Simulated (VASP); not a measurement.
# Sc2BC2 (I4/mmm) in VASP: single point with PBEsol

Aim: the single point of Sc2BC2 with PBEsol.

Program: VASP 6.6.1. These are calculated values, not measurements. Logs are shortened: lines on timing, memory, paths and dates and some standing lists are left out, and cuts for length are marked.

## Step 1: The cell of the first run

It takes space group I4/mmm (No. 139, tetragonal). Conventional cell: a = 3.297 Å, b = 3.297 Å, c = 10.603 Å, α = 90.00°, β = 90.00°, γ = 90.00°. Sc (site symmetry 4mm) has 5 C at 2.21 to 2.33 Å and 4 B at 2.83 Å within 2.9 Å. B (site symmetry 4/mmm) has 2 C at 1.48 Å within 2.0 Å. C (site symmetry 4mm) has 1 B at 1.48 Å within 2.0 Å.

## Step 2: Single point, PBEsol

The input, INCAR:

```
SYSTEM = Sc2BC2
PREC = Accurate
ENCUT = 520
EDIFF = 1E-6
ISMEAR = 0
SIGMA = 0.1
LREAL = .False.
LASPH = .True.
NELM = 100
ALGO = Normal
ISIF = 2
LWAVE = .False.
LCHARG = .False.
GGA = PS
NBANDS = 24
```

The input, KPOINTS:

```
regular mesh
0
Gamma
  16 16 16
  0 0 0
```

The input, POSCAR:

```
Sc2BC2
1.0
   -1.6484920514      1.6484920514      5.3012980827
    1.6484920514     -1.6484920514      5.3012980827
    1.6484920514      1.6484920514     -5.3012980827
Sc B C
2 1 2
Direct
    0.3485311826      0.3485311826      0.0000000000
    0.6514688174      0.6514688174      0.0000000000
    0.0000000000      0.0000000000      0.0000000000
    0.1398394579      0.1398394579      0.0000000000
    0.8601605421      0.8601605421      0.0000000000
```

Potentials or basis: VASP PAW PBE potentials, release 64 (Sc_sv, B, C).

On the command line:

```
cat potpaw_PBE.64/Sc_sv/POTCAR potpaw_PBE.64/B/POTCAR potpaw_PBE.64/C/POTCAR > POTCAR
mpirun -np 1 vasp_std > vasp.out
```

OUTCAR:

```text
SYSTEM = Sc2BC2
   PREC = Accurate
   ENCUT = 520
   EDIFF = 1E-6
   ISMEAR = 0
   LREAL = .False.
   LASPH = .True.
   NELM = 100
   ISIF = 2
   GGA = PS

 ion  position               nearest neighbor table
   1  0.349  0.349  0.000-   4 2.21   5 2.33   5 2.33   5 2.33   5 2.33   2 3.13   2 3.13   2 3.13
                             2 3.13   2 3.21
   2  0.651  0.651  0.000-   5 2.21   4 2.33   4 2.33   4 2.33   4 2.33   1 3.13   1 3.13   1 3.13
                             1 3.13   1 3.21
   3  0.000  0.000  0.000-   4 1.48   5 1.48
   4  0.140  0.140  0.000-   3 1.48   1 2.21   2 2.33   2 2.33   2 2.33   2 2.33
   5  0.860  0.860  0.000-   3 1.48   2 2.21   1 2.33   1 2.33   1 2.33   1 2.33

  LATTYP: Found a body centered tetragonal cell.
 ALAT       =     3.2969841028
 C/A-ratio  =     3.2158469179

  Lattice vectors:

 A1 = (  -1.6484920514,   1.6484920514,   5.3012980827)
 A2 = (   1.6484920514,  -1.6484920514,   5.3012980827)
 A3 = (   1.6484920514,   1.6484920514,  -5.3012980827)

Analysis of symmetry for initial positions (statically):
=====================================================================
 Subroutine PRICEL returns:
 Original cell was already a primitive cell.

 Routine SETGRP: Setting up the symmetry group for a
 body centered tetragonal supercell.

 Subroutine GETGRP returns: Found 16 space group operations
 (whereof 16 operations were pure point group operations)
 out of a pool of 16 trial point group operations.

The static configuration has the point symmetry D_4h.

Analysis of symmetry for dynamics (positions and initial velocities):
=====================================================================
 Subroutine PRICEL returns:
 Original cell was already a primitive cell.

 Routine SETGRP: Setting up the symmetry group for a
 body centered tetragonal supercell.

 Subroutine GETGRP returns: Found 16 space group operations
 (whereof 16 operations were pure point group operations)
 out of a pool of 16 trial point group operations.

The dynamic configuration has the point symmetry D_4h.

 Subroutine INISYM returns: Found 16 space group operations
 (whereof 16 operations are pure point group operations),
 and found     1 'primitive' translations

----------------------------------------------------------------------------------------

                                     Primitive cell

  volume of cell :      57.6257

  direct lattice vectors                    reciprocal lattice vectors
    -1.648492051  1.648492051  5.301298083     0.000000000  0.303307498  0.094316523
     1.648492051 -1.648492051  5.301298083     0.303307498  0.000000000  0.094316523
     1.648492051  1.648492051 -5.301298083     0.303307498  0.303307498  0.000000000

  length of vectors
     5.791270452  5.791270452  5.791270452     0.317633507  0.317633507  0.428941578

  position of ions in fractional coordinates (direct lattice)
     0.348531183  0.348531183  0.000000000
     0.651468817  0.651468817  0.000000000
     0.000000000  0.000000000  0.000000000
     0.139839458  0.139839458  0.000000000
     0.860160542  0.860160542  0.000000000

  ion indices of the primitive-cell ions
   primitive index   ion index
                 1           1
                 2           2
                 3           3
                 4           4
                 5           5

----------------------------------------------------------------------------------------

 KPOINTS: regular mesh

Automatic generation of k-mesh.
 Grid dimensions read from file:
 generate k-points for:   16   16   16

 Generating k-lattice:

  Cartesian coordinates                     Fractional coordinates (reciprocal lattice)
     0.000000000  0.018956719  0.005894783     0.062500000 -0.000000000  0.000000000
     0.018956719  0.000000000  0.005894783    -0.000000000  0.062500000  0.000000000
     0.018956719  0.018956719  0.000000000     0.000000000  0.000000000  0.062500000

  Length of vectors
     0.019852094  0.019852094  0.026808849

  Shift w.r.t. Gamma in fractional coordinates (k-lattice)
     0.000000000  0.000000000  0.000000000

 Subroutine IBZKPT returns following result:
 ===========================================

 Found    349 irreducible k-points:

 Following reciprocal coordinates:
            Coordinates               Weight
  0.000000  0.000000  0.000000      1.000000
  0.062500  0.000000  0.000000      8.000000
  0.125000  0.000000  0.000000      8.000000
  0.187500  0.000000 -0.000000      8.000000
  0.250000  0.000000  0.000000      8.000000
  0.312500  0.000000  0.000000      8.000000
[... 16 lines left out ...]
 -0.125000  0.062500  0.000000     16.000000
 -0.062500  0.062500  0.000000      4.000000
 [... further k-points ...]
   k-points           NKPTS =    349   k-points in BZ     NKDIM =    349   number of bands    NBANDS=     24
   number of dos      NEDOS =    301   number of ions     NIONS =      5
   total plane-waves  NPLWV = 110592
   dimension x,y,z NGX =    48 NGY =   48 NGZ =   48
   dimension x,y,z NGXF=    96 NGYF=   96 NGZF=   96
   ions per type =               2   1   2
   NGX,Y,Z   is equivalent  to a cutoff of  13.78, 13.78, 13.78 a.u.
   NGXF,Y,Z  is equivalent  to a cutoff of  27.56, 27.56, 27.56 a.u.
 SYSTEM =  Sc2BC2
   PREC   = accura    normal or accurate (medium, high low for compatibility)
   ISTART =      0    job   : 0-new  1-cont  2-samecut
   ICHARG =      2    charge: 1-file 2-atom 10-const
   ISPIN  =      1    spin polarized calculation?
   LNONCOLLINEAR =      F non collinear calculations
   LSORBIT =      F    spin-orbit coupling
   LASPH  =      T    aspherical Exc in radial PAW
   ENCUT  =  520.0 eV  38.22 Ry    6.18 a.u.  10.77 10.77 10.77*2*pi/ulx,y,z
   NELM   =    100;   NELMIN=  2; NELMDL= -5     # of ELM steps
   EDIFF  = 0.1E-05   stopping-criterion for ELM
   LREAL  =      F    real-space projection
   EDIFFG = 0.1E-04   stopping-criterion for IOM
   NSW    =      0    number of steps for IOM
   IBRION =     -1    ionic relax: 0-MD 1-quasi-New 2-CG
   NFREE  =      0    steps in history (QN), initial steepest desc. (CG)
   ISIF   =      2    stress and relaxation
   ISYM   =      2    0-nonsym 1-usesym 2-fastsym
   POTIM  = 0.5000    time-step for ionic-motion
   TEBEG  =    0.0;   TEEND  =   0.0 temperature during run
   PSTRESS=    0.0 pullay stress
   NELECT =      33.0000    total number of electrons
   NUPDOWN=      -1.0000    fix difference up-down
   EMIN   =  10.00;   EMAX   =-10.00  energy-range for DOS
   EFERMI =   0.00;   METHOD = LEGACY
   ISMEAR =     0;   SIGMA  =   0.10  broadening in eV -4-tet -1-fermi 0-gaus
   EFERMI_NEDOS =   21; number of points for ismear=-14 and -15
   IALGO  =     38    algorithm
   IMIX   =      4    mixing-type and parameters
     AMIX     =   0.40;   BMIX     =  1.00
     AMIX_MAG =   1.60;   BMIX_MAG =  1.00
  volume/ion in A,a.u.               =      11.53        77.78
  Fermi-wavevector in a.u.,A,eV,Ry     =   1.359484  2.569053 25.146251  1.848197
  Thomas-Fermi vector in A             =   2.486228
   LORBIT       =      0    0 simple, 1 ext, 2 COOP (PROOUT), +10 PAW based schemes
   GGA     = PS    functional components
   LHFCALC =     F    Hartree Fock is set to
   AEXX    =    0.0000 exact exchange contribution
   IVDW    =     0    specifies the selected vdW correction
   LEPSILON=     F    determine dielectric tensor
   LRPA    =     F    only Hartree local field effects (RPA)
 non-spin polarized calculation
 Gauss-broadening in eV      SIGMA  =   0.10
  energy-cutoff  :      520.00
  volume of cell :       57.63
 maximum number of plane-waves:      1580
 NGX is ok and might be reduce to    48
   NGX = 21   NGY = 21   NGZ = 21

 number of electron      32.9999998 magnetization

 Free energy of the ion-electron system (eV)
  ---------------------------------------------------
  ext. energy  EPLUGINS =         0.00000000
  ---------------------------------------------------
  free energy    TOTEN  =       -42.58387255 eV

  energy without entropy =      -42.57482800  energy(sigma->0) =      -42.57935028

 E-fermi :   5.5484     XC(G=0): -11.5950

 val. band max:        5.5441577455   @ k =   0.3125   0.2500   0.1875
 cond. band min:       5.5496918224   @ k =   0.3750   0.1875   0.0625
 fundamental gap:      0.0055340768
 Fermi energy:         5.5483673797

 k-point     1 :       0.0000    0.0000    0.0000
  band No.  band energies     occupation
      1     -42.8873      2.00000
      2     -42.7984      2.00000
      3     -21.9345      2.00000
      4     -21.5495      2.00000
      5     -21.5495      2.00000
      6     -21.5279      2.00000
[... 16 lines left out ...]
     23       9.4746      0.00000
     24      10.0587      0.00000

 k-point     2 :       0.0625    0.0000    0.0000
  band No.  band energies     occupation
      1     -42.8857      2.00000
      2     -42.7985      2.00000
      3     -21.9316      2.00000
      4     -21.5788      2.00000
      5     -21.5471      2.00000
      6     -21.5098      2.00000
[... 16 lines left out ...]
     23       9.6671      0.00000
     24       9.8319      0.00000

 k-point     3 :       0.1250    0.0000    0.0000
  band No.  band energies     occupation
      1     -42.8809      2.00000
      2     -42.7986      2.00000
      3     -21.9236      2.00000
      4     -21.6261      2.00000
      5     -21.5399      2.00000
      6     -21.4947      2.00000
[... 16 lines left out ...]
     23       9.5823      0.00000
     24      10.1659      0.00000
[... 514 lines left out ...]
 k-point    23 :      -0.1250    0.0625    0.0000
  band No.  band energies     occupation
      1     -42.8798      2.00000
      2     -42.7982      2.00000
      3     -21.9238      2.00000
      4     -21.6243      2.00000
      5     -21.5579      2.00000
      6     -21.4821      2.00000
[... 16 lines left out ...]
     23       9.5704      0.00000
     24      10.1051      0.00000

 k-point    24 :      -0.0625    0.0625    0.0000
  band No.  band energies     occupation
      1     -42.8843      2.00000
      2     -42.7982      2.00000
      3     -21.9303      2.00000
      4     -21.5866      2.00000
      5     -21.5588      2.00000
      6     -21.4965      2.00000
[... 16 lines left out ...]
     23       9.8020      0.00000
     24       9.8198      0.00000

 [... further k-points ...]

------------------------ aborting loop because EDIFF is reached ----------------------------------------

  FORCE on cell =-STRESS in cart. coord.  units (eV):
  Direction    XX          YY          ZZ          XY          YZ          ZX
  --------------------------------------------------------------------------------------
  -------------------------------------------------------------------------------------
  Total        0.2036204      0.2036204      0.2001513      0.0000000     -0.0000000      0.0000000
  in kB        5.6612969      5.6612969      5.5648463      0.0000000     -0.0000000      0.0000000
  external PRESSURE =       5.6291467 kB  Pullay stress =       0.0000000 kB

 VOLUME and BASIS-vectors are now :
 -----------------------------------------------------------------------------
  energy-cutoff  :      520.00
  volume of cell :       57.63
      direct lattice vectors                 reciprocal lattice vectors
    -1.648492051  1.648492051  5.301298083     0.000000000  0.303307498  0.094316523
     1.648492051 -1.648492051  5.301298083     0.303307498  0.000000000  0.094316523
     1.648492051  1.648492051 -5.301298083     0.303307498  0.303307498  0.000000000

 POSITION                                       TOTAL-FORCE (eV/Angst)
 -----------------------------------------------------------------------------------
      0.00000      0.00000      3.69534         0.000000      0.000000      0.021910
      0.00000      0.00000      6.90726         0.000000      0.000000     -0.021910
      0.00000      0.00000      0.00000        -0.000000     -0.000000      0.000000
      0.00000      0.00000      1.48266         0.000000      0.000000      0.008011
      0.00000      0.00000      9.11993         0.000000      0.000000     -0.008011
 -----------------------------------------------------------------------------------
    total drift:                               -0.000000     -0.000000      0.000000

  FREE ENERGIE OF THE ION-ELECTRON SYSTEM (eV)
  ---------------------------------------------------
  free  energy   TOTEN  =       -42.5838725522 eV

  energy  without entropy=      -42.5748280042  energy(sigma->0) =      -42.57935028
```

Run time: 23 min. Hardware: 1 thread of Intel Xeon Platinum 8259CL at 2.50GHz (Skylake/Cascade Lake), shared host; peak memory 0.67 GiB.

What came out:

```yaml
Free_energy: -42.5839 eV
Pressure: 0.6 GPa
Largest_force: 0.022 eV/Å
Band_gap_on_the_k_mesh: zero (an odd number of electrons rules out a gap without spin polarisation)
```

Forces on the atoms (eV/Å):
```
Sc   0.000  0.000  0.022
Sc   0.000  0.000 -0.022
B    0.000  0.000  0.000
C    0.000  0.000  0.008
C    0.000  0.000 -0.008
```

Levels at points of the mesh, in eV from the Fermi level:
```csv
k point,band 14,band 15,band 16,band 17,band 18,band 19
"(0.00, 0.00, 0.00)",-1.92,-0.04,0.02,0.02,0.41,1.03
"(0.50, 0.00, 0.00)",-3.34,-3.03,-1.92,-0.39,3.08,3.14
"(0.50, 0.50, 0.00)",-3.08,-2.34,-1.27,-1.14,1.23,1.88
"(0.50, 0.50, 0.50)",-1.75,-0.38,0.40,0.40,1.35,1.35
```

Caveat: the PAW data sets were made with another functional, which shifts forces and pressure a little; an odd number of electrons without spin polarisation forces a metal; a magnetic or distorted state may lie lower.
